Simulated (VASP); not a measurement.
# C (Graphite): structure and properties in VASP, part 4 of 8

What structure and properties does r2SCAN give C (Graphite), and how near are they to the measured ones? Left out of this account: 1 further run (core levels: core levels are not valid at this level). The start is a cell from a database of measured crystal structures.

VASP 6.6.1, plane waves and PAW; the level of theory is named at each step.

So far. Step 5 (Bands along the symmetry lines (r2SCAN)): There is no gap at this level; the bands overlap by 0.02 eV. Step 6 (Total and projected DOS (r2SCAN)): The finer mesh and the other smearing move the Fermi level by +0.47 eV from the 10×10×3 run, one measure of the sampling error in the zero of the bands above. Of the states within 0.3 eV of the Fermi level, the largest shares in the PAW spheres are C p 51 %. The relaxed cell has a = 2.458, c = 7.043 Å (conventional setting).

## 7. Vibrations at Γ (r2SCAN)

Level of this step: r2SCAN; plane waves and PAW (C) (VASP).

Zone-centre modes test whether the atoms sit at a minimum within this cell. IBRION = 6 takes the force constants from differences of forces between displaced cells, so the forces must be tight.

File INCAR:

```
SYSTEM = C
PREC = Accurate
ENCUT = 520
EDIFF = 1E-08
NELM = 100
ISMEAR = 0
SIGMA = 0.05
LREAL = .FALSE.
ALGO = Normal
METAGGA = R2SCAN
LASPH = .TRUE.
NBANDS = 14
LORBIT = 11
LWAVE = .FALSE.
LCHARG = .FALSE.
KPAR = 4
IBRION = 6
NFREE = 2
POTIM = 0.015
ISIF = 2
NSW = 1
```

File POSCAR:

```
C
1.0
    2.4577244844      0.0000000000      0.0000000000
   -1.2288622422      2.1284518390      0.0000000000
    0.0000000000      0.0000000000      7.0433122911
C
4
Direct
    0.0000000000      0.0000000000      0.2500000000
    0.0000000000      0.0000000000      0.7500000000
    0.3333333333      0.6666666667      0.2500000000
    0.6666666667      0.3333333333      0.7500000000
```

File KPOINTS:

```
Automatic mesh
0
Gamma
20 20 6
0 0 0
```

The projector-augmented-wave data sets are C (PBE family, release 64).

Launch:

```console
$ mpirun -np 4 vasp_std
```

Log:

```text
[... set-up lines as in an earlier step ...]
 entering main loop
       N       E                     dE             d eps       ncg     rms          rms(c)
DAV:   1     0.352434367501E+02    0.35243E+02   -0.81927E+03  4936   0.107E+03
DAV:   2    -0.422645696966E+02   -0.77508E+02   -0.70562E+02  6798   0.211E+02
DAV:   3    -0.455087456573E+02   -0.32442E+01   -0.32229E+01  6380   0.416E+01
DAV:   4    -0.455427579354E+02   -0.34012E-01   -0.33986E-01  6096   0.494E+00
DAV:   5    -0.455434534761E+02   -0.69554E-03   -0.69527E-03  6442   0.673E-01    0.827E+00
DAV:   6    -0.402061051494E+02    0.53373E+01   -0.10758E+00  5402   0.730E+00    0.587E+00
DAV:   7    -0.397437532662E+02    0.46235E+00   -0.12405E+00  5444   0.752E+00    0.186E+00
DAV:   8    -0.397514247126E+02   -0.76714E-02   -0.36094E-02  6116   0.131E+00    0.662E-01
DAV:   9    -0.397537190744E+02   -0.22944E-02   -0.16718E-03  5374   0.346E-01    0.409E-02
DAV:  10    -0.397537794562E+02   -0.60382E-04   -0.32686E-05  6362   0.504E-02    0.325E-02
DAV:  11    -0.397537948911E+02   -0.15435E-04   -0.84101E-06  5384   0.235E-02    0.129E-03
DAV:  12    -0.397537949757E+02   -0.84563E-07   -0.22154E-07  6594   0.359E-03    0.103E-03
DAV:  13    -0.397537949129E+02    0.62801E-07   -0.84323E-09  4440   0.798E-04    0.642E-04
DAV:  14    -0.397537947860E+02    0.12692E-06   -0.59973E-09  4306   0.783E-04    0.107E-04
DAV:  15    -0.397537947918E+02   -0.58744E-08   -0.38992E-10  3466   0.194E-04
   1 F= -.39753795E+02 E0= -.39753795E+02  d E =-.318004E-16
 Found     4 degrees of freedom:
 Finite differences POTIM= 0.01500 DOF=   4
 bond charge predicted
       N       E                     dE             d eps       ncg     rms          rms(c)
DAV:   1    -0.397468830514E+02    0.69117E-02   -0.49743E-01 25816   0.589E+00    0.155E-01
DAV:   2    -0.397475717617E+02   -0.68871E-03   -0.53154E-03 27634   0.553E-01    0.102E-01
DAV:   3    -0.397474449000E+02    0.12686E-03   -0.39351E-04 28312   0.163E-01    0.182E-02
DAV:   4    -0.397474501710E+02   -0.52710E-05   -0.33817E-05 27268   0.408E-02    0.982E-03
DAV:   5    -0.397474505867E+02   -0.41566E-06   -0.10948E-06 28126   0.964E-03    0.365E-04
DAV:   6    -0.397474505939E+02   -0.71898E-08   -0.59665E-08 27796   0.180E-03
   2 F= -.39747451E+02 E0= -.39747451E+02  d E =-.361746E-14
[...]
3 F= -.39747451E+02 E0= -.39747451E+02  d E =-.358499E-14
[...]
4 F= -.39751837E+02 E0= -.39751837E+02  d E =-.290556E-16
[...]
5 F= -.39751837E+02 E0= -.39751837E+02  d E =-.290553E-16
[...]
6 F= -.39747456E+02 E0= -.39747456E+02  d E =-.151980E-15
[...]
7 F= -.39747456E+02 E0= -.39747456E+02  d E =-.148209E-15
[...]
8 F= -.39751839E+02 E0= -.39751839E+02  d E =-.280135E-16
 Finite differences progress:
  Degree of freedom:   4/  4
  Displacement:        1/  2
  Total:               7/  8
 bond charge predicted
       N       E                     dE             d eps       ncg     rms          rms(c)
DAV:   1    -0.397481992548E+02    0.36397E-02   -0.16392E+00  6794   0.996E+00    0.253E-01
DAV:   2    -0.397518990356E+02   -0.36998E-02   -0.11766E-02  7766   0.104E+00    0.155E-01
DAV:   3    -0.397518192104E+02    0.79825E-04   -0.92255E-04  8636   0.305E-01    0.301E-02
DAV:   4    -0.397518336498E+02   -0.14439E-04   -0.22037E-04  7754   0.111E-01    0.159E-02
DAV:   5    -0.397518385063E+02   -0.48565E-05   -0.67100E-06  8276   0.250E-02    0.469E-03
DAV:   6    -0.397518389556E+02   -0.44931E-06   -0.76016E-07  8174   0.862E-03    0.123E-03
DAV:   7    -0.397518389761E+02   -0.20462E-07   -0.58688E-08  7754   0.213E-03    0.318E-04
DAV:   8    -0.397518389781E+02   -0.20561E-08   -0.86005E-09  5728   0.794E-04
   9 F= -.39751839E+02 E0= -.39751839E+02  d E =-.279964E-16
 Finite differences progress:
  Degree of freedom:   4/  4
  Displacement:        2/  2
  Total:               8/  8
```

The job ended after 14 min (4 MPI ranks of Intel Xeon Platinum 8488C (Sapphire Rapids), shared host; peak memory 2.4 GiB).

Parts of OUTCAR (step 7):

```text
   k-points           NKPTS =    176   k-points in BZ     NKDIM =    176   number of bands    NBANDS=     14

   NELECT =      16.0000    total number of electrons

 E-fermi :   4.2194

 k-point     1 :       0.0000    0.0000    0.0000
  band No.  band energies     occupation
    ...
      4      -3.0163      2.00000
      5       1.0455      2.00000
      6       1.0455      2.00000
      7       1.0572      2.00000
      8       1.0572      2.00000
      9       8.2874      0.00000
     10      12.9625      0.00000
     11      12.9625      0.00000
     12      12.9976      0.00000
     13      12.9976      0.00000
    ...

  Total        0.0179313      0.0179313     -0.0157826      0.0000000      0.0000000      0.0000000
  in kB        0.7797395      0.7797395     -0.6863037      0.0000000      0.0000000      0.0000000
  external PRESSURE =       0.2910584 kB  Pullay stress =       0.0000000 kB

 POSITION                                       TOTAL-FORCE (eV/Angst)
 -----------------------------------------------------------------------------------
      0.00000      0.00000      1.76083         0.000000      0.000000     -0.257502
      0.00000      0.00000      5.28248        -0.000000      0.000000     -0.001978
     -0.00000      1.41897      1.74583        -0.000000     -0.000000      0.260753
      1.22886      0.70948      5.28248         0.000000     -0.000000     -0.001273
 -----------------------------------------------------------------------------------
    total drift:                                0.000000      0.000000      0.000457

  FREE ENERGIE OF THE ION-ELECTRON SYSTEM (eV)
  ---------------------------------------------------
  free  energy   TOTEN  =       -39.7518389781 eV

  energy  without entropy=      -39.7518389781  energy(sigma->0) =      -39.75183898

 Eigenvectors and eigenvalues of the dynamical matrix
 ----------------------------------------------------

   1 f  =   47.976555 THz   301.445586 2PiTHz 1600.325617 cm-1   198.414999 meV
             X         Y         Z           dx          dy          dz
      0.000000  0.000000  1.760828    -0.000006    0.499999    0.000000
      0.000000  0.000000  5.282484    -0.000006    0.499999   -0.000000
     -0.000000  1.418968  1.760828     0.000006   -0.500001   -0.000000
      1.228862  0.709484  5.282484     0.000006   -0.500001    0.000000

   2 f  =   47.976555 THz   301.445586 2PiTHz 1600.325617 cm-1   198.414999 meV
             X         Y         Z           dx          dy          dz
      0.000000  0.000000  1.760828    -0.499999   -0.000006    0.000000
      0.000000  0.000000  5.282484    -0.499999   -0.000006    0.000000
     -0.000000  1.418968  1.760828     0.500001    0.000006    0.000000
      1.228862  0.709484  5.282484     0.500001    0.000006    0.000000

   3 f  =   47.825808 THz   300.498413 2PiTHz 1595.297234 cm-1   197.791560 meV
             X         Y         Z           dx          dy          dz
      0.000000  0.000000  1.760828    -0.000004    0.500198   -0.000000
      0.000000  0.000000  5.282484     0.000004   -0.500198    0.000000
     -0.000000  1.418968  1.760828     0.000004   -0.499801   -0.000000
      1.228862  0.709484  5.282484    -0.000004    0.499801   -0.000000

   4 f  =   47.825808 THz   300.498413 2PiTHz 1595.297234 cm-1   197.791560 meV
             X         Y         Z           dx          dy          dz
      0.000000  0.000000  1.760828    -0.500198   -0.000004   -0.000000
      0.000000  0.000000  5.282484     0.500198    0.000004   -0.000000
     -0.000000  1.418968  1.760828     0.499801    0.000004   -0.000000
      1.228862  0.709484  5.282484    -0.499801   -0.000004   -0.000000

   5 f  =   26.549897 THz   166.817922 2PiTHz  885.609233 cm-1   109.801501 meV
             X         Y         Z           dx          dy          dz
      0.000000  0.000000  1.760828    -0.000000    0.000000   -0.500335
      0.000000  0.000000  5.282484     0.000000   -0.000000   -0.500335
     -0.000000  1.418968  1.760828    -0.000000   -0.000000    0.499665
      1.228862  0.709484  5.282484     0.000000   -0.000000    0.499665

   6 f  =   26.483652 THz   166.401693 2PiTHz  883.399540 cm-1   109.527534 meV
             X         Y         Z           dx          dy          dz
      0.000000  0.000000  1.760828    -0.000000   -0.000000   -0.499529
      0.000000  0.000000  5.282484     0.000000    0.000000    0.499529
     -0.000000  1.418968  1.760828    -0.000000    0.000000    0.500470
      1.228862  0.709484  5.282484     0.000000    0.000000   -0.500470

   7 f  =    2.847333 THz    17.890324 2PiTHz   94.976820 cm-1    11.775620 meV
             X         Y         Z           dx          dy          dz
      0.000000  0.000000  1.760828     0.000000   -0.000000   -0.500470
      0.000000  0.000000  5.282484    -0.000000    0.000000    0.500470
     -0.000000  1.418968  1.760828     0.000000   -0.000000   -0.499529
      1.228862  0.709484  5.282484    -0.000000    0.000000    0.499529

   8 f  =    0.897166 THz     5.637060 2PiTHz   29.926234 cm-1     3.710378 meV
             X         Y         Z           dx          dy          dz
      0.000000  0.000000  1.760828    -0.025057   -0.499173    0.000000
      0.000000  0.000000  5.282484     0.025057    0.499173    0.000000
     -0.000000  1.418968  1.760828    -0.025077   -0.499569    0.000000
      1.228862  0.709484  5.282484     0.025077    0.499569    0.000000

   9 f  =    0.897166 THz     5.637060 2PiTHz   29.926234 cm-1     3.710378 meV
             X         Y         Z           dx          dy          dz
      0.000000  0.000000  1.760828     0.499173   -0.025057   -0.000000
      0.000000  0.000000  5.282484    -0.499173    0.025057   -0.000000
     -0.000000  1.418968  1.760828     0.499569   -0.025077   -0.000000
      1.228862  0.709484  5.282484    -0.499569    0.025077   -0.000000

  10 f/i=    0.000116 THz     0.000728 2PiTHz    0.003863 cm-1     0.000479 meV
             X         Y         Z           dx          dy          dz
      0.000000  0.000000  1.760828    -0.208098   -0.454639   -0.000000
      0.000000  0.000000  5.282484    -0.208098   -0.454639   -0.000000
     -0.000000  1.418968  1.760828    -0.208097   -0.454637   -0.000000
      1.228862  0.709484  5.282484    -0.208097   -0.454637   -0.000000

  11 f/i=    0.000116 THz     0.000728 2PiTHz    0.003863 cm-1     0.000479 meV
             X         Y         Z           dx          dy          dz
      0.000000  0.000000  1.760828    -0.454639    0.208098   -0.000000
      0.000000  0.000000  5.282484    -0.454639    0.208098   -0.000000
     -0.000000  1.418968  1.760828    -0.454637    0.208097   -0.000000
      1.228862  0.709484  5.282484    -0.454637    0.208097   -0.000000

  12 f/i=    0.017804 THz     0.111865 2PiTHz    0.593874 cm-1     0.073631 meV
             X         Y         Z           dx          dy          dz
      0.000000  0.000000  1.760828     0.000000    0.000000   -0.499665
      0.000000  0.000000  5.282484     0.000000    0.000000   -0.499665
     -0.000000  1.418968  1.760828     0.000000    0.000000   -0.500335
      1.228862  0.709484  5.282484     0.000000    0.000000   -0.500335

 ELASTIC MODULI CONTR FROM IONIC RELAXATION (kBar)
 Direction    XX          YY          ZZ          XY          YZ          ZX
 --------------------------------------------------------------------------------
 XX        -205.3924    205.3924      0.0000      0.0000     -0.0000     -0.0000
 YY         205.3924   -205.3924     -0.0000     -0.0000      0.0000      0.0000
 ZZ           0.0000     -0.0000     -0.0000     -0.0000      0.0000      0.0000
 XY           0.0000     -0.0000     -0.0000   -205.3924     -0.0000     -0.0000
 YZ          -0.0000      0.0000      0.0000     -0.0000     -0.0000     -0.0000
 ZX          -0.0000      0.0000      0.0000     -0.0000     -0.0000     -0.0000
 --------------------------------------------------------------------------------

[... 8 parts as in an earlier step ...]

[... 8 further parts left out ...]
```

CONTCAR:

```
C
   1.00000000000000
     2.4577244843999999    0.0000000000000000    0.0000000000000000
    -1.2288622422000000    2.1284518389999998    0.0000000000000000
     0.0000000000000000    0.0000000000000000    7.0433122911000003
  C
     4
Direct
     0.0000000000000000    0.0000000000000000    0.2500000000000000
     0.0000000000000000    0.0000000000000000    0.7500000000000000
     0.3333333332999970    0.6666666667000030    0.2478703201874274
     0.6666666667000030    0.3333333332999970    0.7500000000000000
```

The last energy, forces, stress and levels in OUTCAR belong to the last displaced cell, not to the cell of POSCAR.

Numbers from this step:

* bands: 14
* irreducible k-points: 176
* pressure of the cell: 0.03459 GPa
* largest force of the cell: 0 eV/Å

Transverse limit, no LO-TO splitting. Modes at Γ:

```
mode  frequency (cm⁻¹)  symmetry
   1              -0.6  acoustic
   2               0.0  acoustic
   3               0.0  acoustic
   4              29.9       E2g
   5              29.9       E2g
   6              95.0        Bg
   7             883.4        Bg
   8             885.6       A2u
   9            1595.3       E2g
  10            1595.3       E2g
  11            1600.3       E1u
  12            1600.3       E1u
```

Displacements in mode 5 (29.9 cm⁻¹), the largest set to 1:
```
C1  -0.05 -1.00  0.00
C2   0.05  1.00  0.00
C3  -0.05 -1.00  0.00
C4   0.05  1.00  0.00
```

Displacements in mode 12 (1600.3 cm⁻¹), the largest set to 1:
```
C1   0.00  1.00  0.00
C2   0.00  1.00  0.00
C3   0.00 -1.00  0.00
C4   0.00 -1.00  0.00
```

The three acoustic modes lie within 0.6 cm⁻¹ of zero, and all others are real. By the characters of their eigenvectors the optical modes sort into (cm⁻¹) Raman active: E2g 30, E2g 1595; infrared active: A2u 886, E1u 1600; silent: Bg 95, Bg 883. B labels carry no number here, since it depends on the setting of the axes. With a centre of inversion no mode is active in both.

[end of part 4 of 8]

[Lines on the potential files, build, host, timing and source positions are cut from VASP's logs without a mark.]

[Logs are printed without paths, hosts, clocks, repeated set-up lines and the standing remarks that a program may print on its own settings, such as how far it seeks lower states.]

[Hosts, paths, dates, database ids (printed as entryN), source tags and the programs' standing remarks are cut or masked in the printed files.]

[A measured line is paired with the nearest computed mode of its activity, which favours agreement.]

[In band tables of VASP the shares of atoms and orbitals are scaled to a sum of 1 inside the atoms' spheres.]
